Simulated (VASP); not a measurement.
# AlIr (Pm-3m) in VASP: elastic constants with PBEsol

Aim: the elastic constants of AlIr with PBEsol.

Program: VASP 6.6.1. These are calculated values, not measurements. Logs are shortened: lines on timing, memory, paths and dates and some standing lists are left out, and cuts for length are marked.

### Step 1. The cell of the first run

The structure is cubic, space group Pm-3m (No. 221). The conventional cell has a = 2.989 Å, b = 2.989 Å, c = 2.989 Å, α = 90.00°, β = 90.00°, γ = 90.00°. Al (site symmetry m-3m) has 8 Ir at 2.59 Å and 6 Al at 2.99 Å within 3.4 Å. Ir (site symmetry m-3m) has 8 Al at 2.59 Å and 6 Ir at 2.99 Å within 3.4 Å.

### Step 2. Elastic constants, PBEsol

File INCAR:

```
SYSTEM = AlIr
PREC = Accurate
ENCUT = 600
EDIFF = 1E-8
ISMEAR = -1
SIGMA = 0.05
LREAL = .False.
LASPH = .True.
NELM = 100
ALGO = Normal
ISIF = 3
LWAVE = .False.
LCHARG = .False.
GGA = PS
NBANDS = 13
IBRION = 6
NFREE = 2
POTIM = 0.015
NSW = 1
```

File KPOINTS:

```
Automatic mesh
0
Gamma
  16 16 16
  0 0 0
```

File POSCAR:

```
AlIr
1.0
    2.9890950424      0.0000000000      0.0000000000
    0.0000000000      2.9890950424      0.0000000000
    0.0000000000      0.0000000000      2.9890950424
Al Ir
1 1
Direct
    0.0000000000      0.0000000000      0.0000000000
    0.5000000000      0.5000000000      0.5000000000
```

Potentials or basis: VASP PAW PBE potentials, release 64 (Al, Ir).

Launch:

```
$ cat potpaw_PBE.64/Al/POTCAR potpaw_PBE.64/Ir/POTCAR > POTCAR
$ mpirun -np 1 vasp_std > vasp.out
```

OUTCAR:

```text
SYSTEM = AlIr
   PREC = Accurate
   ENCUT = 600
   EDIFF = 1E-8
   ISMEAR = -1
   LREAL = .False.
   LASPH = .True.
   NELM = 100
   ISIF = 3
   GGA = PS
   IBRION = 6
   NFREE = 2
   POTIM = 0.015
   NSW = 1

 ion  position               nearest neighbor table
   1  0.000  0.000  0.000-   2 2.59   2 2.59   2 2.59   2 2.59   2 2.59   2 2.59   2 2.59   2 2.59

   2  0.500  0.500  0.500-   1 2.59   1 2.59   1 2.59   1 2.59   1 2.59   1 2.59   1 2.59   1 2.59

  LATTYP: Found a simple cubic cell.
 ALAT       =     2.9890950424

  Lattice vectors:

 A1 = (   2.9890950424,   0.0000000000,   0.0000000000)
 A2 = (   0.0000000000,   2.9890950424,   0.0000000000)
 A3 = (   0.0000000000,   0.0000000000,   2.9890950424)

Analysis of symmetry for initial positions (statically):
=====================================================================
 Subroutine PRICEL returns:
 Original cell was already a primitive cell.

 Routine SETGRP: Setting up the symmetry group for a
 simple cubic supercell.

 Subroutine GETGRP returns: Found 48 space group operations
 (whereof 48 operations were pure point group operations)
 out of a pool of 48 trial point group operations.

The static configuration has the point symmetry O_h .

Analysis of symmetry for dynamics (positions and initial velocities):
=====================================================================
 Subroutine PRICEL returns:
 Original cell was already a primitive cell.

 Routine SETGRP: Setting up the symmetry group for a
 simple cubic supercell.

 Subroutine GETGRP returns: Found 48 space group operations
 (whereof 48 operations were pure point group operations)
 out of a pool of 48 trial point group operations.

The dynamic configuration has the point symmetry O_h .

 Subroutine INISYM returns: Found 48 space group operations
 (whereof 48 operations are pure point group operations),
 and found     1 'primitive' translations

----------------------------------------------------------------------------------------

                                     Primitive cell

  volume of cell :      26.7066

  direct lattice vectors                    reciprocal lattice vectors
     2.989095042  0.000000000  0.000000000     0.334549416  0.000000000  0.000000000
     0.000000000  2.989095042  0.000000000     0.000000000  0.334549416  0.000000000
     0.000000000  0.000000000  2.989095042     0.000000000  0.000000000  0.334549416

  length of vectors
     2.989095042  2.989095042  2.989095042     0.334549416  0.334549416  0.334549416

  position of ions in fractional coordinates (direct lattice)
     0.000000000  0.000000000  0.000000000
     0.500000000  0.500000000  0.500000000

  ion indices of the primitive-cell ions
   primitive index   ion index
                 1           1
                 2           2

----------------------------------------------------------------------------------------

 KPOINTS: Automatic mesh

Automatic generation of k-mesh.
 Grid dimensions read from file:
 generate k-points for:   16   16   16

 Generating k-lattice:

  Cartesian coordinates                     Fractional coordinates (reciprocal lattice)
     0.020909338  0.000000000  0.000000000     0.062500000  0.000000000  0.000000000
     0.000000000  0.020909338  0.000000000     0.000000000  0.062500000  0.000000000
     0.000000000  0.000000000  0.020909338     0.000000000  0.000000000  0.062500000

[... 108 lines left out ...]

  FORCE on cell =-STRESS in cart. coord.  units (eV):
  Direction    XX          YY          ZZ          XY          YZ          ZX
  --------------------------------------------------------------------------------------
  -------------------------------------------------------------------------------------
  Total        0.0693445      0.0693445      0.0693445     -0.0000000     -0.0000000      0.0000000
  in kB        4.1600991      4.1600991      4.1600991     -0.0000000     -0.0000000      0.0000000
  external PRESSURE =       4.1600991 kB  Pullay stress =       0.0000000 kB
[... 89 lines left out ...]
  FREE ENERGIE OF THE ION-ELECTRON SYSTEM (eV)
  ---------------------------------------------------
  free  energy   TOTEN  =       -15.7911497681 eV

  energy  without entropy=      -15.7872687496  energy(sigma->0) =      -15.78920926

[... ionic steps 4 to 14 ...]

--------------------------------------- Ionic step       15  -------------------------------------------

 number of electron      12.0000000 magnetization

------------------------ aborting loop because EDIFF is reached ----------------------------------------
[... 67 lines left out ...]
--------------------------------------- Ionic step       17  -------------------------------------------

 number of electron      12.0000000 magnetization

 Free energy of the ion-electron system (eV)
  ---------------------------------------------------
  ext. energy  EPLUGINS =         0.00000000
  ---------------------------------------------------
  free energy    TOTEN  =       -15.79910900 eV

  energy without entropy =      -15.79566152  energy(sigma->0) =      -15.79738526

 E-fermi :  10.8408     XC(G=0): -12.7572

 val. band max:       10.8227952948   @ k =   0.4375   0.4375   0.0625
 cond. band min:      10.8442569999   @ k =   0.3750   0.0000   0.5000
 fundamental gap:      0.0214617051
 Fermi energy:        10.8407688484

 k-point     1 :       0.0000    0.0000    0.0000
  band No.  band energies     occupation
      1      -1.5192      2.00000
      2       4.9229      2.00000
      3       4.9232      2.00000
      4       9.0267      2.00000
      5       9.0271      2.00000
      6       9.0271      2.00000
      7      15.1084      0.00000
      8      15.1084      0.00000
      9      15.1086      0.00000
     10      20.7307      0.00000
     11      20.7312      0.00000
     12      22.4349      0.00000
     13      29.2486      0.00000
[... 354 lines left out ...]
  band No.  band energies     occupation
      1       2.4664      2.00000
      2       3.3875      2.00000
      3       5.8958      2.00000
      4       7.0913      2.00000
      5       7.1403      2.00000
      6       8.9864      2.00000
      7      11.0786      0.01703
      8      17.0169      0.00000
      9      18.2274      0.00000
     10      20.7912      0.00000
     11      20.9739      0.00000
     12      22.1051      0.00000
     13      24.4750      0.00000

 [... further k-points ...]
[... 5 lines left out ...]
  --------------------------------------------------------------------------------------
  -------------------------------------------------------------------------------------
  Total        0.0711484      0.0733467      0.0733467      0.0000000      0.0000000     -0.0000000
  in kB        4.2683178      4.4001933      4.4001933      0.0000000      0.0000000     -0.0000000
  external PRESSURE =       4.3562348 kB  Pullay stress =       0.0000000 kB
[... 17 lines left out ...]
  FREE ENERGIE OF THE ION-ELECTRON SYSTEM (eV)
  ---------------------------------------------------
  free  energy   TOTEN  =       -15.7991089957 eV

  energy  without entropy=      -15.7956615247  energy(sigma->0) =      -15.79738526

 INTERNAL STRAIN TENSORS FROM STRAINED CELLS
 ============================================

 INTERNAL STRAIN TENSOR FOR ION    1 for displacements in x,y,z  (eV/Angst):
          X           Y           Z          XY          YZ          ZX
  --------------------------------------------------------------------------------
  x     0.00000     0.00000     0.00000     0.00000     0.00000     0.00000
  y     0.00000     0.00000     0.00000     0.00000     0.00000     0.00000
  z     0.00000     0.00000     0.00000     0.00000     0.00000     0.00000

 INTERNAL STRAIN TENSORS FROM DISPLACED ATOMS
 ============================================

 INTERNAL STRAIN TENSOR FOR ION    1 for displacements in x,y,z  (eV/Angst):
          X           Y           Z          XY          YZ          ZX
  --------------------------------------------------------------------------------
  x     0.00000     0.00000     0.00000     0.00000     0.00000     0.00000
  y     0.00000     0.00000     0.00000     0.00000     0.00000     0.00000
  z     0.00000     0.00000     0.00000     0.00000     0.00000     0.00000

 INTERNAL STRAIN TENSOR FOR ION    2 for displacements in x,y,z  (eV/Angst):
          X           Y           Z          XY          YZ          ZX
  --------------------------------------------------------------------------------
  x     0.00000     0.00000     0.00000     0.00000     0.00000     0.00000
  y     0.00000     0.00000     0.00000     0.00000     0.00000     0.00000
  z     0.00000     0.00000     0.00000     0.00000     0.00000     0.00000

 Eigenvectors and eigenvalues of the dynamical matrix
 ----------------------------------------------------

   1 f  =    8.844540 THz    55.571881 2PiTHz  295.022085 cm-1    36.578060 meV
             X         Y         Z           dx          dy          dz
      0.000000  0.000000  0.000000    -0.000000    0.936458   -0.000000
      1.494548  1.494548  1.494548    -0.000000   -0.350781    0.000000
[... 21 lines left out ...]
   6 f/i=    0.000552 THz     0.003466 2PiTHz    0.018402 cm-1     0.002282 meV
             X         Y         Z           dx          dy          dz
      0.000000  0.000000  0.000000     0.229381    0.238951   -0.115470
      1.494548  1.494548  1.494548     0.612366    0.637914   -0.308264

--------------------------------------------------------------------------------------------------------

 ELASTIC MODULI CONTR FROM IONIC RELAXATION (kBar)
 Direction    XX          YY          ZZ          XY          YZ          ZX
 --------------------------------------------------------------------------------
 XX           0.0000      0.0000      0.0000      0.0000      0.0000      0.0000
 YY           0.0000      0.0000      0.0000      0.0000      0.0000      0.0000
 ZZ           0.0000      0.0000      0.0000      0.0000      0.0000      0.0000
 XY           0.0000      0.0000      0.0000      0.0000      0.0000      0.0000
 YZ           0.0000      0.0000      0.0000      0.0000      0.0000      0.0000
 ZX           0.0000      0.0000      0.0000      0.0000      0.0000      0.0000
 --------------------------------------------------------------------------------

 TOTAL ELASTIC MODULI (kBar)
 Direction    XX          YY          ZZ          XY          YZ          ZX
 --------------------------------------------------------------------------------
 XX        3718.0743   1881.2770   1881.2770     -0.0000      0.0000     -0.0000
 YY        1881.2770   3718.0743   1881.2770      0.0000     -0.0000     -0.0000
 ZZ        1881.2770   1881.2770   3718.0743      0.0000      0.0000      0.0000
 XY          -0.0000      0.0000      0.0000   1384.5282      0.0000      0.0000
 YZ           0.0000     -0.0000      0.0000      0.0000   1384.5282      0.0000
 ZX          -0.0000     -0.0000      0.0000      0.0000      0.0000   1384.5282
 --------------------------------------------------------------------------------
```

Run time: 14 min. Hardware: 1 thread of Intel Xeon 6975P-C (Granite Rapids), shared host; peak memory 0.89 GiB.

Results:

| Item | Value |
| --- | --- |
| Elastic constants C11, C12, C44 | 372, 188, 138 GPa |
| Voigt bulk modulus | 249 GPa |
| Highest phonon frequency at Γ | 295 cm⁻¹ |

Phonon frequencies in cm⁻¹ (negative: imaginary):
```
              q point        frequencies
(0.000, 0.000, 0.000)  0 0 0 295 295 295
```

Elastic tensor in Voigt notation (GPa, in the Cartesian axes of the cell as first typed):
```
372 188 188   0   0   0
188 372 188   0   0   0
188 188 372   0   0   0
  0   0   0 138   0   0
  0   0   0   0 138   0
  0   0   0   0   0 138
```

Clamped-ion elastic tensor (GPa):
```
372 188 188   0   0   0
188 372 188   0   0   0
188 188 372   0   0   0
  0   0   0 138   0   0
  0   0   0   0 138   0
  0   0   0   0   0 138
```

Caveat: the PAW data sets were made with another functional, which shifts forces and pressure a little; spin-orbit coupling is left out, which moves the levels of the heavy elements.
